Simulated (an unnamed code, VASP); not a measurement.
# CrSiTe3 in two plane-wave programs, part 2 of 2

One calculation is typed for both programs; each brings its own data sets and cutoff. How far apart do they land? The cell is taken from a series of VASP runs on this material, whose earlier steps may have relaxed, scaled or displaced it; both programs get it as it stands.

VASP 6.6.1 and the unnamed code.

So far. Step 2 (VASP: single point, PBE, DFT+U): The run ends at a pressure of 1.83 GPa, with forces up to 0.37 eV/Å.

### 3. The unnamed code: single point, PBE, DFT+U

Level of this step: the unnamed code beside VASP: Kohn-Sham DFT, plane waves, PBE, DFT+U (unnamed code).

The unnamed code runs on its default PAW (the set named soft_2) files.

The same cell, functional, mesh and smearing now go to the unnamed code, which takes its cutoff from its data sets.

The input, input.yaml:

```yaml
crystal:
  lattice:
    - [3.4152614328, 1.9718021076, 7.2576780084]
    - [-3.4152614328, 1.9718021076, 7.2576780084]
    - [0.0, -7.8872084304, 14.5153560168]
  atoms:
    - { symbol: Cr, position: [0.6661873, 0.6661873, 0.33309365], spin: 3.0 }
    - { symbol: Cr, position: [0.6661873, 0.6661873, 0.83309365], spin: -3.0 }
    - { symbol: Cr, position: [0.3338127, 0.3338127, 0.16690635], spin: 3.0 }
    - { symbol: Cr, position: [0.3338127, 0.3338127, 0.66690635], spin: -3.0 }
    - { symbol: Si, position: [0.05220242, 0.05220242, 0.02610121] }
    - { symbol: Si, position: [0.05220242, 0.05220242, 0.52610121] }
    - { symbol: Si, position: [0.94779758, 0.94779758, 0.47389879] }
    - { symbol: Si, position: [0.94779758, 0.94779758, 0.97389879] }
    - { symbol: Te, position: [0.72118351, 0.07765044, 0.219873895] }
    - { symbol: Te, position: [0.72118351, 0.07765044, 0.719873895] }
    - { symbol: Te, position: [0.43974779, 0.72118351, 0.03882522] }
    - { symbol: Te, position: [0.43974779, 0.72118351, 0.53882522] }
    - { symbol: Te, position: [0.07765044, 0.43974779, 0.360591755] }
    - { symbol: Te, position: [0.07765044, 0.43974779, 0.860591755] }
    - { symbol: Te, position: [0.92234956, 0.56025221, 0.139408245] }
    - { symbol: Te, position: [0.92234956, 0.56025221, 0.639408245] }
    - { symbol: Te, position: [0.56025221, 0.27881649, 0.46117478] }
    - { symbol: Te, position: [0.56025221, 0.27881649, 0.96117478] }
    - { symbol: Te, position: [0.27881649, 0.92234956, 0.280126105] }
    - { symbol: Te, position: [0.27881649, 0.92234956, 0.780126105] }
hamiltonian:
  xc: pbe
  pseudopotentials: { kind: paw }
  hubbard: { sites: [{ species: Cr, l: d, u_eff: 3.5 }] }
magnetization:
  spin_polarized: true
kpoints:
  mp_grid: { grid: [6, 6, 3] }
scf:
  occupations: { method: fermi_dirac, width: 0.05 }
  n_extra_bands: 17
output:
  forces: true
  stress: true
  eigenvalues: true
  write_density: true
  write_potential: true
  elf: true
  volumetric_format: npy
```

On the command line:

```bash
$ dft run input.yaml --threads 4 --pin off --max-ram 18432MiB --backend cpu --events-out ev --progress --plain --runs-dir out
```

Numbers of over 12 decimals in the logs are rounded to 6 here.

The program printed:

```text
Cr: projections on atomic orbitals take those of the free atom [Ne] 3s2 3p6 3d5 4s1, of charge +0.00 (hamiltonian.pseudopotentials.projection_atoms); the dataset's partial waves leave at most 7.0e-7 of an orbital's norm unspanned inside its sphere
Si: projections on atomic orbitals take those of the free atom [Ne] 3s2 3p2, of charge +0.00 (hamiltonian.pseudopotentials.projection_atoms); the dataset's partial waves leave at most 6.1e-8 of an orbital's norm unspanned inside its sphere
Te: projections on atomic orbitals take those of the free atom [Kr] 4d10 5s2 5p4, of charge +0.00 (hamiltonian.pseudopotentials.projection_atoms); the dataset's partial waves leave at most 7.8e-6 of an orbital's norm unspanned inside its sphere
scf.n_extra_bands = 17 over 132 filled bands (N_el = 264.0): the run solves 149 bands
Engine: dft, aarch64-unknown-linux-gnu
Pseudopotentials: kind: paw
Pseudopotential: Cr, paw, valence charge 14, recommended cutoff 420 eV (normal), Cr.paw
Pseudopotential: Si, paw, valence charge 4, recommended cutoff 420 eV (normal), Si.paw
Pseudopotential: Te, paw, valence charge 16, recommended cutoff 420 eV (normal), Te.paw
Functional definition: PBE
  parameter kappa = 0.804
  parameter beta = 0.066725
  exchange = pbe_x(kappa = kappa, mu = beta*pi^2/3)
  correlation = pbe_c(beta = beta)
Crystal: 20 atoms, lattice volume = 586.498 Å³
Basis set: ecut = 420 eV, 11453 PW (Γ), exchange–correlation on 120×120×240 points (8 copies of the dense FFT grid, shifted against one another)
Bands: 149, of which v1, the nominal top of the filled ones, is band 132 counted from 1 (131 counted from 0)
Symmetry: 2 space group operations
Space group: P-1 (ITA 2), of the structure as read, at distance tolerance 8.4e-5 Å
Magnetic group: BNS 2.7 (UNI 7), of the structure as read, at distance tolerance 8.4e-5 Å
k-points: 56 of 108
Non-local potential: Cr, projectors of the file, l = 0: 3, l = 1: 2, l = 2: 3, l = 3: 1
Non-local potential: Si, projectors of the file, l = 0: 2, l = 1: 2, l = 2: 2
Non-local potential: Te, projectors of the file, l = 0: 2, l = 1: 2, l = 2: 2, l = 3: 2
PAW form: soft (Blöchl's): semilocal exchange-correlation on the pseudo side does not see the compensation charge
PAW one-centre angular grid: Cr, 590 points (default); XC on 64 Gauss nodes
PAW one-centre angular grid: Si, 110 points (default); XC on 64 Gauss nodes
PAW one-centre angular grid: Te, 590 points (default); XC on 64 Gauss nodes
Initial density: superposition of atomic densities (chi_scale 0.1, normalization cell)
Starting moments: Σ|m| = 12 μB on 4 of 20 sites
Starting magnetic order: antiferromagnet; a translation exchanges its spin sublattices: spin-degenerate at every k-point
Initial wavefunctions: pseudopotential atomic-orbital guess
Functional: x = pbe(κ = 0.804, μ = 0.219515), c = pbe(β = 0.066725)
SCF iter   1: F=—  HF=-99810.982759 eV  |F-HF|=—  |Δ(HF+E_count)|=         —  Δρ=3.54e-2 (↑3.54e-2 ↓3.54e-2)  dr2=3.14e1  dr2_m=1.15e0  M=0.000 μB ∫|m|=14.955 μB  β_m=1.00  ethr=3.10e-3  ⟨swp⟩=6.8  Hψ=32892  notcnv=0  defer=10
preconditioner: auto → Resta (q_TF=auto, 2.388 Å⁻¹)  ε∞=6.3  [insulator: Δε(μ)=0.979 eV  Ē_g=7.049 eV  σ=0.050 eV  W_gap=1.00  n_scr=130 (ndim 8)  ℏωp=16.2 eV  f_vac=0.045  D(μ)=0.00/eV (n_scr^D=0)  ε∞_Penn≈6.3]
spin=Collinear: Resta preconditioning applied to the charge; magnetization (m = ρ↑ − ρ↓) channel mixes plain (no charge-response kernel on spin).
SCF iter   2: F=—  HF=-99809.772927 eV  |F-HF|=—  |Δ(HF+E_count)|=    1.21e0  Δρ=2.00e-2 (↑2.00e-2 ↓2.00e-2)  dr2=2.87e0  dr2_m=1.58e0  M=0.000 μB ∫|m|=17.978 μB  β_m=1.00  ethr=3.10e-3  ⟨swp⟩=4.0  Hψ=18678  notcnv=0  defer=283
SCF iter   3: F=—  HF=-99809.528222 eV  |F-HF|=—  |Δ(HF+E_count)|=   2.45e-1  Δρ=7.60e-3 (↑7.60e-3 ↓7.60e-3)  dr2=1.45e0  dr2_m=6.66e-3  M=0.000 μB ∫|m|=18.343 μB  β_m=1.00  ethr=1.09e-3  ⟨swp⟩=3.8  Hψ=10569  notcnv=0  defer=368
SCF iter   4: F=—  HF=-99809.701211 eV  |F-HF|=—  |Δ(HF+E_count)|=   1.73e-1  Δρ=2.19e-3 (↑2.19e-3 ↓2.19e-3)  dr2=1.39e-1  dr2_m=9.58e-4  M=0.000 μB ∫|m|=18.441 μB  β_m=0.30  ethr=5.48e-4  ⟨swp⟩=3.5  Hψ=12286  notcnv=0  defer=402
Mixer restart at iter 4: flushing history
spin-set hold released at iteration 4 (site moments contracting): the magnetisation degrees of freedom join the quasi-Newton model from the next iteration; the mixer history was flushed
SCF iter   5: F=—  HF=-99809.930142 eV  |F-HF|=—  |Δ(HF+E_count)|=   2.29e-1  Δρ=1.65e-3 (↑1.65e-3 ↓1.65e-3)  dr2=5.77e-2  dr2_m=7.29e-3  M=0.000 μB ∫|m|=18.610 μB  β_m=0.56  ethr=5.26e-5  ⟨swp⟩=2.5  Hψ=16650  notcnv=0  defer=420
SCF iter   6: F=—  HF=-99810.139979 eV  |F-HF|=—  |Δ(HF+E_count)|=   2.10e-1  Δρ=9.27e-4 (↑9.27e-4 ↓9.27e-4)  dr2=2.42e-2  dr2_m=1.01e-4  M=0.000 μB ∫|m|=18.590 μB  β_m=0.68  ethr=2.19e-5  ⟨swp⟩=3.4  Hψ=15598  notcnv=0  defer=420
SCF iter   7: F=—  HF=-99810.184801 eV  |F-HF|=—  |Δ(HF+E_count)|=   4.48e-2  Δρ=2.47e-4 (↑2.47e-4 ↓2.47e-4)  dr2=2.04e-3  dr2_m=5.69e-5  M=0.000 μB ∫|m|=18.675 μB  β_m=0.84  ethr=9.18e-6  ⟨swp⟩=2.4  Hψ=15687  notcnv=0  defer=424
SCF iter   8: F=—  HF=-99810.186430 eV  |F-HF|=—  |Δ(HF+E_count)|=   1.63e-3  Δρ=8.18e-5 (↑8.18e-5 ↓8.18e-5)  dr2=2.81e-4  dr2_m=7.52e-6  M=0.000 μB ∫|m|=18.696 μB  β_m=0.92  ethr=7.74e-7  ⟨swp⟩=2.0  Hψ=11689  notcnv=0  defer=424
SCF iter   9: F=—  HF=-99810.186737 eV  |F-HF|=—  |Δ(HF+E_count)|=   3.07e-4  Δρ=5.82e-5 (↑5.82e-5 ↓5.82e-5)  dr2=8.83e-5  dr2_m=4.58e-6  M=0.000 μB ∫|m|=18.702 μB  β_m=0.95  ethr=1.06e-7  ⟨swp⟩=2.0  Hψ=11039  notcnv=0  defer=424
SCF iter  10: F=—  HF=-99810.186759 eV  |F-HF|=—  |Δ(HF+E_count)|=   2.12e-5  Δρ=6.27e-6 (↑6.27e-6 ↓6.27e-6)  dr2=1.49e-6  dr2_m=9.84e-9  M=0.000 μB ∫|m|=18.701 μB  β_m=0.97  ethr=3.34e-8  ⟨swp⟩=2.0  Hψ=10706  notcnv=0  defer=424
SCF iter  11: F=—  HF=-99810.186761 eV  |F-HF|=—  |Δ(HF+E_count)|=   2.15e-6  Δρ=6.28e-6 (↑6.28e-6 ↓6.28e-6)  dr2=1.01e-6  dr2_m=5.52e-8  M=0.000 μB ∫|m|=18.701 μB  β_m=0.99  ethr=5.64e-10  ⟨swp⟩=2.0  Hψ=14448  notcnv=0  defer=424
SCF iter  12: F=-99810.186761 eV  HF=-99810.186761 eV  |F-HF|=2.60e-8  |Δ(HF+E_count)|=   2.68e-7  Δρ=1.49e-6 (↑1.49e-6 ↓1.49e-6)  dr2=6.51e-8  dr2_m=1.86e-9  M=0.000 μB ∫|m|=18.701 μB  ethr=3.79e-11  ⟨swp⟩=16.3  Hψ=68324  notcnv=0
SCF 1 converged in 12 iterations: F = -99810.186761 eV  dr2 = 6.51e-8
  greatest PAW one-centre occupation: 1.000 electrons in one spin orbital (limit 2), on the Cr atom at site 3 (counted from 0), in its partial waves of l = 0
SCF converged after 12 iterations
Magnetization: 0.0000 μB (132.0000 up, 132.0000 down)
Absolute magnetization: 18.7400 μB (∫|ρ↑−ρ↓|, with the PAW one-centre terms)
Spin contamination: 8.2534 ħ² per cell (⟨S²⟩ above its minimum at these occupations)
Per-site moments (μB) at R_I (Å): [(3.561680, 1.152251), (-3.561680, 1.152251), (3.561680, 1.152251), (-3.561680, 1.152251), (0.000602956, 0.937699), (-0.000602956, 0.937699), (0.000602956, 0.937699), (-0.000602956, 0.937699), (-0.120154, 1.041643), (0.120154, 1.041643), (0.00105694, 1.041643), (-0.00105694, 1.041643), (-0.120649, 1.041643), (0.120649, 1.041643), (-0.120649, 1.041643), (0.120649, 1.041643), (0.00105694, 1.041643), (-0.00105694, 1.041643), (-0.120154, 1.041643), (0.120154, 1.041643)]
Free energy (F): -99810.186761 eV
Harris-Foulkes:  -99810.186761 eV  (|F-HF|=2.60e-8)
Internal energy: -99810.186405 eV  (E = F + TS)
E sigma→0 (E₀):  -99810.186583 eV
Entropy (-TS):   -0.000356 eV (-0.018 meV/atom)
Fermi energy:    7.975948 eV
--- Per-component energies (eV) ---
  E_band       = -4434.503454
  E_kinetic    = 3694.017098
  E_local      = -27544.320456  (includes V_loc(G=0)·N_el)
  E_nonlocal   = -3280.531028
  E_hartree    = 15205.736922
  E_xc         = -2263.931752
  E_vxc        = -2139.293268  (∫ρ·V_xc dr)
  E_hubbard    = 5.994843  (on-site DFT+U / exact-exchange correction)
  E_vhub       = -21.807629  (the Hubbard potential's part of the band-sum identity)
  E_paw        = -62798.237167  (= ΣΔE_a)
  E_vpaw       = -5554.013959  (= ΣTr[D̂ρ^β])
  E_aug_tail   = -0.000611  (compensation charges beyond the density's cutoff)
  E_ewald      = -22828.914254
  E_smearing   = -0.000356  (= −TS)
  E_closure    = -0.000000  (closes the sum)
  Σ components = -99810.186761   (vs F -99810.186761, Δ=0.00e0)
--- Forces (eV/Å), atoms counted from 1 ---
  atom   1  Cr    -0.00113505    -0.01673844    -0.01459336
  atom   2  Cr    -0.00113505    -0.01673844    -0.01459336
  atom   3  Cr     0.00113505     0.01673844     0.01459336
  atom   4  Cr     0.00113505     0.01673844     0.01459336
  atom   5  Si     0.03501120    -0.00369399     0.06596398
  atom   6  Si     0.03501120    -0.00369399     0.06596398
  atom   7  Si    -0.03501120     0.00369399    -0.06596398
  atom   8  Si    -0.03501120     0.00369399    -0.06596398
  atom   9  Te    -0.00599427    -0.00205637     0.32641399
  atom  10  Te    -0.00599427    -0.00205637     0.32641399
  atom  11  Te    -0.07021725    -0.00785295     0.39297029
  atom  12  Te    -0.07021725    -0.00785295     0.39297029
  atom  13  Te     0.00743784     0.01202418     0.32570262
  atom  14  Te     0.00743784     0.01202418     0.32570262
  atom  15  Te    -0.00743784    -0.01202418    -0.32570262
  atom  16  Te    -0.00743784    -0.01202418    -0.32570262
  atom  17  Te     0.07021725     0.00785295    -0.39297029
  atom  18  Te     0.07021725     0.00785295    -0.39297029
  atom  19  Te     0.00599427     0.00205637    -0.32641399
  atom  20  Te     0.00599427     0.00205637    -0.32641399
  max |Σ_I F_I| component: 5.55e-17 eV/Å
--- Stress (GPa, compression-positive) ---
        1.961684      -0.000818      -0.074978
       -0.000818       1.710330       0.017295
       -0.074978       0.017295       2.512988
  P = ⅓ Tr σ = 2.0617 GPa (20.617 kbar)
--- Band table (eV; the first three rows and the last of 112) ---
  k-point 0 ↑: bands = [... 128 lower, 7.1540, 7.2899, 7.6594, 7.6736, 8.5273, 8.6425, 8.6794, 8.8963, ... 13 higher]
  k-point 1 ↑: bands = [... 128 lower, 7.0178, 7.2182, 7.2931, 7.4525, 8.5481, 8.6095, 8.6733, 8.8026, ... 13 higher]
  k-point 2 ↑: bands = [... 128 lower, 6.9749, 7.1139, 7.2802, 7.4547, 8.5112, 8.5610, 8.7522, 8.7768, ... 13 higher]
  k-point 55 ↓: bands = [... 128 lower, 6.9659, 7.0221, 7.1200, 7.4402, 8.3736, 8.4608, 8.6281, 8.7678, ... 13 higher]
Occupation matrices written to <dir>
```

Run time: 5.2 min. Hardware: 4 threads of Arm Neoverse V1, shared host; peak memory 8.3 GiB.

The run ends at a pressure of 2.06 GPa, with forces up to 0.40 eV/Å.

### 4. Comparison

Known differences besides the potentials themselves: U acts on the PAW sphere in VASP and on atomic orbitals in the unnamed code, so only states and trends compare; the data sets hold 264 valence electrons in the unnamed code (default PAW (the set named soft_2) files) and 136 in VASP; the cutoff is 420 eV in the unnamed code and 350 eV in VASP (PREC = Normal, projectors in real space); site moments are counted in spheres of each program's own size. Total energies have different zeros and are not compared.

Both answers:

```csv
quantity,unnamed code,VASP,difference
pressure (GPa),2.06,1.83,+0.24
gap on the k mesh (eV),0.637,0.783,-0.146
moment on Cr1 (μB),3.56,3.48,+0.08
moment on Cr2 (μB),-3.56,-3.48,-0.08
moment on Cr3 (μB),3.56,3.48,+0.08
moment on Cr4 (μB),-3.56,-3.48,-0.08
moment on Te16 (μB),0.12,0.13,-0.01
moment on Te15 (μB),-0.12,-0.13,+0.01
moment on Te14 (μB),0.12,0.13,-0.01
moment on Te13 (μB),-0.12,-0.13,+0.01
```

Forces on 10 of the 20 atoms, those with the largest forces and the largest differences (eV/Å; atoms numbered as in POSCAR):

```csv
atom,"unnamed code x, y, z","VASP x, y, z"
Si5,"0.035, -0.004, 0.066","0.027, -0.002, 0.010"
Si6,"0.035, -0.004, 0.066","0.027, -0.002, 0.010"
Si8,"-0.035, 0.004, -0.066","-0.027, 0.002, -0.010"
Te9,"-0.006, -0.002, 0.326","-0.032, -0.027, 0.301"
Te10,"-0.006, -0.002, 0.326","-0.032, -0.027, 0.301"
Te11,"-0.070, -0.008, 0.393","-0.024, -0.018, 0.364"
Te12,"-0.070, -0.008, 0.393","-0.024, -0.018, 0.364"
Te17,"0.070, 0.008, -0.393","0.024, 0.018, -0.364"
Te18,"0.070, 0.008, -0.393","0.024, 0.018, -0.364"
Te19,"0.006, 0.002, -0.326","0.032, 0.027, -0.301"
```

The forces differ by 26 meV/Å r.m.s., which is 17.7 % of the r.m.s. force of 0.15 eV/Å (both taken over all components). A gap on the mesh is an upper bound, since the band edges may lie between its points.

### 5. Summary of results

| Quantity | Value |
| --- | --- |
| r.m.s. force difference (single point, PBE, DFT+U) | 26 meV/Å |
| difference in gap on the k mesh (single point, PBE, DFT+U) | -0.15 eV |

What this shows: The r.m.s. force difference is 26 meV/Å (single point, PBE, DFT+U). How closely two codes agree says nothing of how well the functional describes the real material.

[Lines on the potential files, build, host, timing and source positions are cut from VASP's logs without a mark.]

[Logs are printed without paths, hosts, clocks, repeated set-up lines and the standing remarks that a program may print on its own settings, such as how far it seeks lower states.]

[Hosts, paths, dates, database ids (printed as entryN), source tags and the programs' standing remarks are cut or masked in the printed files.]
